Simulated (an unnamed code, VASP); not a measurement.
**AlCo: VASP beside the unnamed code**

One calculation is typed for both programs; each brings its own data sets. How far apart do they land? Of the first pair: The structure shown is the end of the unnamed-code relaxation below.

Program: the unnamed code. Level of theory: plane waves, with VASP 6.6.1 beside it; PBEsol. Results are calculated unless marked as measured.

### 1. Set-up

The structure is tetragonal, space group P4/mmm (No. 123). Conventional cell: a = 2.794 Å, b = 2.794 Å, c = 2.851 Å, α = 90.00°, β = 90.00°, γ = 90.00°. Nearest to Al lie 8 Co at 2.44 Å. Co has 8 Al at 2.44 Å nearest. Farther neighbours are not listed.

### 2. The unnamed code: relaxation, PBEsol

The unnamed code runs on its PAW soft_1 files.

This run makes the geometry at which the two programs are then compared.

input.yaml

```yaml
crystal:
  lattice:
    - [2.7939868393, 0.0, 0.0]
    - [0.0, 2.7939868393, 0.0]
    - [0.0, 0.0, 2.8222089286]
  atoms:
    - { symbol: Al, position: [0.0, 0.0, 0.0] }
    - { symbol: Co, position: [0.5, 0.5, 0.5] }
kpoints:
  mp_grid: { grid: [16, 16, 16] }
hamiltonian:
  xc: pbesol
  pseudopotentials: { kind: paw, paw: { folder: soft_1 }, xc_functional: pbe }
scf:
  occupations: { method: methfessel_paxton, width: 0.2 }
output:
  forces: true
  stress: true
  eigenvalues: true
relax:
  adjacent_minimum: "off"
  f_tol: 0.001
  max_steps: 60
  cell: { stress_tol: 0.01, fix: [a, b, gamma] }
```

The run is started by

```
> dft run input.yaml --threads 4 --pin off --max-ram 10240MiB --backend cpu --events-out ev --progress --plain --runs-dir out
```

Numbers of over 12 decimals in the logs are rounded to 6 here.

The log of the run:

```text
Engine: dft, aarch64-unknown-linux-gnu
Pseudopotentials: kind: paw
Pseudopotential: Al, paw, valence charge 3, recommended cutoff 420 eV (normal), soft_1/Al.paw
Pseudopotential: Co, paw, valence charge 17, recommended cutoff 420 eV (normal), soft_1/Co.paw
Functional definition: PBEsol
  exchange = pbesol_x
  correlation = pbesol_c
Crystal: 2 atoms, lattice volume = 22.031 Å³
Basis set: ecut = 420 eV, 437 PW (Γ), exchange–correlation on 40×40×40 points (8 copies of the dense FFT grid, shifted against one another)
Bands: 14, of which v1, the nominal top of the filled ones, is band 10 counted from 1 (9 counted from 0)
Symmetry: 16 space group operations
Space group: P4/mmm (ITA 123), of the structure as read, at distance tolerance 2.8e-5 Å
k-points: 405 of 4096
Non-local potential: Al, projectors of the file, l = 0: 2, l = 1: 2, l = 2: 1
Non-local potential: Co, projectors of the file, l = 0: 3, l = 1: 2, l = 2: 3, l = 3: 1
PAW form: soft (Blöchl's): semilocal exchange-correlation on the pseudo side does not see the compensation charge
PAW frozen core: Al, regenerated for the run's functional, and the local potential with it (the file was generated under x = pbe(κ = 0.804, μ = 0.219515), c = pbe(β = 0.066725))
PAW frozen core: Co, regenerated for the run's functional, and the local potential with it (the file was generated under x = pbe(κ = 0.804, μ = 0.219515), c = pbe(β = 0.066725))
PAW one-centre angular grid: Al, 110 points (default); XC on 64 Gauss nodes
PAW one-centre angular grid: Co, 590 points (default); XC on 64 Gauss nodes
Initial density: superposition of atomic densities (chi_scale 0.1, normalization cell, long waves kept (reshape's long-wave potential 0.00 eV rms))
Initial wavefunctions: pseudopotential atomic-orbital guess
Functional: x = pbesol(κ = 0.804, μ = 0.123457), c = pbesol(β = 0.046)
SCF iter   1: F=—  HF=-5618.976834 eV  |F-HF|=—  |Δ(HF+E_count)|=         —  Δρ=6.70e-2  dr2=8.39e-1  ethr=3.10e-3  ⟨swp⟩=4.1  Hψ=25800  notcnv=0
preconditioner: auto → none  [metal: Δε(μ)=0.003 eV  Ē_g=8.842 eV  σ=0.200 eV  W_gap=0.01  n_scr=6 (ndim 8)  ℏωp=27.4 eV  f_vac=0.000  D(μ)=0.87/eV (n_scr^D=6)  sad-step TF]
SCF iter   2: F=—  HF=-5618.963640 eV  |F-HF|=—  |Δ(HF+E_count)|=   1.32e-2  S|Δr|=    0.00e0  Δρ=7.42e-2  dr2=1.06e0  ethr=3.10e-3  ⟨swp⟩=1.0  Hψ=8912  notcnv=0
SCF iter   3: F=—  HF=-5618.778587 eV  |F-HF|=—  |Δ(HF+E_count)|=   1.85e-1  S|Δr|=    0.00e0  Δρ=1.36e-2  dr2=3.31e-2  ethr=3.10e-3  ⟨swp⟩=2.1  Hψ=7622  notcnv=0
SCF iter   4: F=—  HF=-5618.771754 eV  |F-HF|=—  |Δ(HF+E_count)|=   6.83e-3  S|Δr|=    0.00e0  Δρ=2.69e-3  dr2=1.12e-3  ethr=1.65e-4  ⟨swp⟩=1.1  Hψ=8657  notcnv=0  defer=10
SCF iter   5: F=—  HF=-5618.771525 eV  |F-HF|=—  |Δ(HF+E_count)|=   2.29e-4  S|Δr|=    0.00e0  Δρ=2.72e-4  dr2=8.24e-6  ethr=5.61e-6  ⟨swp⟩=2.4  Hψ=7442  notcnv=0  defer=10
SCF iter   6: F=—  HF=-5618.771543 eV  |F-HF|=—  |Δ(HF+E_count)|=   1.79e-5  S|Δr|=    0.00e0  Δρ=3.98e-5  dr2=2.01e-7  ethr=4.12e-8  ⟨swp⟩=2.4  Hψ=9706  notcnv=0  defer=10
SCF iter   7: F=-5618.771543 eV  HF=-5618.771543 eV  |F-HF|=2.77e-9  |Δ(HF+E_count)|=   6.86e-8  S|Δr|=    0.00e0  Δρ=5.53e-6  dr2=2.07e-9  ethr=5.00e-10  ⟨swp⟩=5.1  Hψ=25779  notcnv=0
SCF 1 converged in 7 iterations: F = -5618.771543 eV  dr2 = 2.07e-9
  greatest PAW one-centre occupation: 1.001 electrons in one spin orbital (limit 2), on the Co atom at site 1 (counted from 0), in its partial waves of l = 1
relax step   1: F+E_penalty+E_count = -5618.77154273 eV  Δ(F+E_penalty+E_count) = +0.000e0 eV  max|allowed force component| = 1.740e-29 eV/Å  Δτ_max = 0.0000 Å  P = +4.080 GPa  Ω = 22.031 Å³  fix = [a, b, gamma]  reactions: a +4.646, b +4.646 GPa  (7 SCF iters, dr2 threshold 1.00e-7 eV, accepted)
[...]
relax step   4: F+E_penalty+E_count = -5618.77346788 eV  Δ(F+E_penalty+E_count) = +1.296e-6 eV  max|allowed force component| = 1.262e-29 eV/Å  Δτ_max = 0.0000 Å  P = +2.044 GPa  Ω = 22.256 Å³  energy of the carried Pulay correction = -1.047e-4 eV  fix = [a, b, gamma]  reactions: a +3.064, b +3.064 GPa  (3 SCF iters, dr2 threshold 1.41e-8 eV, accepted)
[...]
relax step   5: F+E_penalty+E_count = -5618.77357879 eV  Δ(F+E_penalty+E_count) = -1.109e-4 eV  max|allowed force component| = 3.550e-30 eV/Å  Δτ_max = 0.0000 Å  P = +2.047 GPa  Ω = 22.256 Å³  fix = [a, b, gamma]  reactions: a +3.065, b +3.065 GPa  stress off target by 1.08e-2 GPa on what of the cell is left free  SCF on the basis re-selected at this cell (its energy is not comparable with the rows above)  (5 SCF iters)
[...]
relax step   6: F+E_penalty+E_count = -5618.77357841 eV  Δ(F+E_penalty+E_count) = +3.785e-7 eV  max|allowed force component| = 9.111e-29 eV/Å  Δτ_max = 0.0000 Å  P = +2.039 GPa  Ω = 22.257 Å³  energy of the carried Pulay correction = -4.082e-7 eV  fix = [a, b, gamma]  reactions: a +3.059, b +3.059 GPa  (3 SCF iters, dr2 threshold 2.93e-10 eV, accepted)
[...]
relax step   7: F+E_penalty+E_count = -5618.77357855 eV  Δ(F+E_penalty+E_count) = -1.416e-7 eV  max|allowed force component| = 8.835e-29 eV/Å  Δτ_max = 0.0000 Å  P = +2.039 GPa  Ω = 22.257 Å³  fix = [a, b, gamma]  reactions: a +3.059, b +3.059 GPa  stress off target by 4.35e-5 GPa on what of the cell is left free  SCF on the basis re-selected at this cell (its energy is not comparable with the rows above)  (7 SCF iters)
basis re-selected at this cell: Δ(F+E_penalty+E_count) = -1.416e-7 eV, ΔP = +0.000 GPa vs the last step (what re-selecting the basis moved, of the pressure what is left beyond the Pulay correction that the steps carried, after the strain that the cell walked since its last selection, with what the two solves' SCF thresholds leave and, on support functions, any second-order correction that the steps lacked; it is no m [...]
SCF converged after 7 iterations
Stability not checked: this state was not tested for a lower state beside it, because cold or Methfessel-Paxton smearing, or corrected tetrahedra, fill the levels in a way that the test cannot read (fill_not_monotonic; see scf.lower_state_search)
Free energy (F): -5618.773579 eV
Harris-Foulkes:  -5618.773579 eV  (|F-HF|=0.00e0)
Internal energy: -5618.774419 eV  (E = F + TS)
E sigma→0 (E₀):  -5618.773789 eV
Entropy (-TS):   0.000841 eV (0.420 meV/atom)
Fermi energy:    15.023160 eV
--- Per-component energies (eV) ---
  E_band       = -273.410029
  E_kinetic    = 323.608587
  E_local      = -3444.733411  (includes V_loc(G=0)·N_el)
  E_nonlocal   = 450.303322
  E_hartree    = 1557.766412
  E_xc         = -131.953071
  E_vxc        = -151.498368  (∫ρ·V_xc dr)
  E_paw        = -2000.652261  (= ΣΔE_a)
  E_vpaw       = -566.622958  (= ΣTr[D̂ρ^β])
  E_aug_tail   = -0.000018  (compensation charges beyond the density's cutoff)
  E_ewald      = -2373.321538
  E_core_change = 0.207559  (= ΣΔE_core)
  E_smearing   = 0.000841  (= −TS)
  E_closure    = 0.000000  (closes the sum)
  Σ components = -5618.773579   (vs F -5618.773579, Δ=0.00e0)
--- Forces (eV/Å), atoms counted from 1 ---
  atom   1  Al     0.00000000     0.00000000     0.00000000
  atom   2  Co     0.00000000     0.00000000     0.00000000
  max |Σ_I F_I| component: 1.77e-28 eV/Å
--- Stress (GPa, compression-positive) ---
        3.058895       0.000000       0.000000
        0.000000       3.058895       0.000000
        0.000000       0.000000      -0.000043
  P = ⅓ Tr σ = 2.0392 GPa (20.392 kbar)
--- Band table (eV; the first three rows and the last of 405) ---
  k-point 0: bands = [... 6 lower, 11.8650, 14.1432, 14.1432, 14.2204, 20.6660, 21.4193, 21.4193, 23.8254]
  k-point 1: bands = [... 6 lower, 11.8856, 14.1040, 14.1040, 14.2245, 19.9812, 21.5224, 21.5224, 23.9598]
  k-point 2: bands = [... 6 lower, 11.9447, 13.9960, 13.9960, 14.2361, 18.7105, 21.8221, 21.8221, 23.9124]
  k-point 404: bands = [... 6 lower, 10.9028, 14.7720, 14.8470, 17.3131, 17.3886, 17.3886, 19.5257, 20.5406]
--- Relaxed structure (5 steps of the walk, 5 accepted, 2 SCFs on fresh bases) ---
  F+E_penalty+E_count = -5618.77357855 eV   max|allowed force component| = 8.835e-29 eV/Å   (the final SCF, on the basis selected at the relaxed cell)
  cell:  # Å, volume = 22.2567 Å³
    - [2.7939868393, 0.0, 0.0]
    - [0.0, 2.7939868393, 0.0]
    - [0.0, 0.0, 2.851102]
  atoms:
    - { symbol: Al, position: [0, 0, 0.0] }
    - { symbol: Co, position: [0.500000, 0.500000, 0.500000] }
```

The job ended after 11 s (4 threads of Arm Neoverse V2, shared host; peak memory 0.41 GiB).

The column dr2 measures how far the density is from self-consistency, as an energy; F and HF (Harris–Foulkes) agree once it is small.

### 3. VASP: single point, PBEsol

The same cell, functional, mesh and smearing now go to VASP, with its own data sets.

Lines of VASP's logs that name or quote its potential files are left out.

INCAR

```
SYSTEM = AlCo
PREC = Accurate
ENCUT = 600
EDIFF = 1E-06
NELM = 120
ISMEAR = 1
SIGMA = 0.2
LREAL = .FALSE.
ALGO = Normal
GGA = PS
NBANDS = 12
LASPH = .TRUE.
LORBIT = 11
LWAVE = .FALSE.
LCHARG = .FALSE.
ISIF = 2
GGA_COMPAT = .FALSE.
KPAR = 2
```

POSCAR

```
AlCo
1.0
    2.7939868393      0.0000000000      0.0000000000
    0.0000000000      2.7939868393      0.0000000000
    0.0000000000      0.0000000000      2.8511024873
Al Co
1 1
Direct
    0.0000000000      0.0000000000      0.0000000000
    0.5000000000      0.5000000000      0.5000000000
```

KPOINTS

```
Automatic mesh
0
Gamma
16 16 16
0 0 0
```

The projector-augmented-wave data sets are Al and Co (PBE family, release 64).

The run is started by

```
> mpirun -np 2 vasp_std
```

The log of the run:

```text
[banner, memory and clock lines left out]
running    2 mpi-ranks, on    1 nodes
 distrk:  each k-point on    1 cores,    2 groups
 distr:  one band on    1 cores,    1 groups

 POSCAR found type information on POSCAR AlCo
 POSCAR found :  2 types and       2 ions
|                                                                             |
|               ----> ADVICE to this user running VASP <----                  |
|                                                                             |
|     You enforced a specific xc type in the INCAR file but a different       |
|     [... a line on the potential file left out ...]
|     I HOPE YOU KNOW WHAT YOU ARE DOING!                                     |
|                                                                             |

 LDA part: xc-table for (Slater+PW92), standard interpolation
 POSCAR, INCAR and KPOINTS ok, starting setup
 FFT: planning ... GRIDC
 FFT: planning ... GRID_SOFT
 FFT: planning ... GRID
 WAVECAR not read
 entering main loop
       N       E                     dE             d eps       ncg     rms          rms(c)
DAV:   1     0.392384438767E+02    0.39238E+02   -0.58220E+03  9780   0.119E+03
DAV:   2    -0.132523139321E+02   -0.52491E+02   -0.48516E+02  9964   0.193E+02
DAV:   3    -0.149736919340E+02   -0.17214E+01   -0.17056E+01 11856   0.412E+01
DAV:   4    -0.150008042174E+02   -0.27112E-01   -0.27100E-01 10992   0.462E+00
DAV:   5    -0.150017122275E+02   -0.90801E-03   -0.90799E-03 11976   0.930E-01    0.136E+01
DAV:   6    -0.177802482737E+02   -0.27785E+01   -0.66848E+01 10848   0.112E+02    0.178E+01
DAV:   7    -0.131242008518E+02    0.46560E+01   -0.30995E+01 10920   0.714E+01    0.196E+00
DAV:   8    -0.130908410566E+02    0.33360E-01   -0.20642E-01 10620   0.369E+00    0.117E+00
DAV:   9    -0.130762731792E+02    0.14568E-01   -0.22874E-02 13012   0.191E+00    0.313E-01
DAV:  10    -0.130757656817E+02    0.50750E-03   -0.45346E-04 11232   0.180E-01    0.147E-01
DAV:  11    -0.130757422834E+02    0.23398E-04   -0.24553E-05 11940   0.451E-02    0.894E-03
DAV:  12    -0.130757414906E+02    0.79278E-06   -0.23914E-06  9156   0.170E-02
   1 F= -.13075741E+02 E0= -.13076019E+02  d E =0.831538E-03
```

Hardware: 2 MPI ranks of Intel Xeon 6975P-C (Granite Rapids), shared host.

Parts of OUTCAR (step 3):

```text
ion  position               nearest neighbor table
   1  0.000  0.000  0.000-   2 2.44   2 2.44   2 2.44   2 2.44   2 2.44   2 2.44   2 2.44   2 2.44

  LATTYP: Found a simple tetragonal cell.
 ALAT       =     2.7939868393
 C/A-ratio  =     1.0204423468

 Subroutine GETGRP returns: Found 16 space group operations
 (whereof 16 operations were pure point group operations)

The static configuration has the point symmetry D_4h.

 Found    405 irreducible k-points:

   k-points           NKPTS =    405   k-points in BZ     NKDIM =    405   number of bands    NBANDS=     12

   dimension x,y,z NGX =    24 NGY =   24 NGZ =   24
   dimension x,y,z NGXF=    48 NGYF=   48 NGZF=   48

   ENCUT  =  600.0 eV  44.10 Ry    6.64 a.u.   5.58  5.58  5.69*2*pi/ulx,y,z

   NELECT =      12.0000    total number of electrons

 k-points in reciprocal lattice and weights: Automatic mesh
   0.00000000  0.00000000  0.00000000       0.000
   0.06250000  0.00000000  0.00000000       0.001
   0.12500000  0.00000000  0.00000000       0.001
   0.18750000  0.00000000  0.00000000       0.001
   0.25000000  0.00000000  0.00000000       0.001
   0.31250000  0.00000000  0.00000000       0.001
   0.37500000  0.00000000  0.00000000       0.001
   0.43750000  0.00000000  0.00000000       0.001
   0.50000000  0.00000000  0.00000000       0.000
[...]
0.50000000  0.43750000  0.50000000       0.001
   0.50000000  0.50000000  0.50000000       0.000

 average (electrostatic) potential at core
       1 -68.3502       2 -77.1411

 E-fermi :  10.9744

 k-point     1 :       0.0000    0.0000    0.0000
  band No.  band energies     occupation
    ...
      2       7.7996      2.00000
      3       7.8330      2.00000
      4      10.0926      2.00000
      5      10.0926      2.00000
      6      10.1696      2.00000
      7      16.6447      0.00000
      8      17.3981      0.00000
      9      17.3981      0.00000
     10      19.8115      0.00000
     11      19.9656      0.00000
    ...

 k-point     2 :       0.0625    0.0000    0.0000
  band No.  band energies     occupation
    ...
      2       7.8115      2.00000
      3       7.8404      2.00000
      4      10.0454      2.00000
      5      10.0974      2.00000
      6      10.1273      2.00000
      7      16.5890      0.00000
      8      16.7562      0.00000
      9      17.5046      0.00000
     10      19.8301      0.00000
     11      20.6766      0.00000
    ...

 k-point     3 :       0.1250    0.0000    0.0000
  band No.  band energies     occupation
    ...
      2       7.7944      2.00000
      3       7.8968      2.00000
      4       9.9165      2.00000
      5      10.0109      2.00000
      6      10.1111      2.00000
      7      15.1940      0.00000
      8      17.0785      0.00000
      9      17.8139      0.00000
     10      19.7984      0.00000
     11      21.8514      0.00000
    ...

  Total        0.4390442      0.4390442      0.0172699      0.0000000      0.0000000      0.0000000
  in kB       31.6051083     31.6051083      1.2431965      0.0000000      0.0000000      0.0000000
  external PRESSURE =      21.4844710 kB  Pullay stress =       0.0000000 kB

  energy-cutoff  :      600.00
  volume of cell :       22.26
      direct lattice vectors                 reciprocal lattice vectors
     2.793986839  0.000000000  0.000000000     0.357911493  0.000000000  0.000000000
     0.000000000  2.793986839  0.000000000     0.000000000  0.357911493  0.000000000
     0.000000000  0.000000000  2.851102487     0.000000000  0.000000000  0.350741513

 POSITION                                       TOTAL-FORCE (eV/Angst)
 -----------------------------------------------------------------------------------
      0.00000      0.00000      0.00000         0.000000      0.000000      0.000000
      1.39699      1.39699      1.42555         0.000000      0.000000      0.000000
 -----------------------------------------------------------------------------------
    total drift:                                0.000000      0.000000     -0.000000

  FREE ENERGIE OF THE ION-ELECTRON SYSTEM (eV)
  ---------------------------------------------------
  free  energy   TOTEN  =       -13.0757414906 eV

  energy  without entropy=      -13.0765730282  energy(sigma->0) =      -13.07601867

 total charge
# of ion       s       p       d       tot
------------------------------------------
    1        0.399   0.446   0.000   0.844
    2        0.451   0.541   7.541   8.534
--------------------------------------------------
tot          0.850   0.987   7.541   9.378

[... 3 further parts left out ...]
```

This run has no spin polarisation, so a moment on Co, if there is one, isn't seen.

### 4. Comparison

Known differences besides the potentials themselves: the data sets hold 20 valence electrons in the unnamed code (on its PAW soft_1 files) and 12 in VASP; the cutoff is 420 eV in the unnamed code and 600 eV in VASP; the unnamed code makes its cores anew for this functional, VASP keeps those of its PBE data sets; the unnamed code's pressure holds a Pulay correction, VASP's none. Total energies have different zeros and are not compared.

Both answers:

```csv
quantity,unnamed code,VASP,difference
pressure (GPa),2.04,2.15,-0.11
```

[end of part 1 of 2]

[Lines on the potential files, build, host, timing and source positions are cut from VASP's logs without a mark.]

[Logs are printed without paths, hosts, clocks, repeated set-up lines and the standing remarks that a program may print on its own settings, such as how far it seeks lower states.]

[Hosts, paths, dates, database ids (printed as entryN), source tags and the programs' standing remarks are cut or masked in the printed files.]

[VASP runs that did not converge can be left out without a line of their own.]
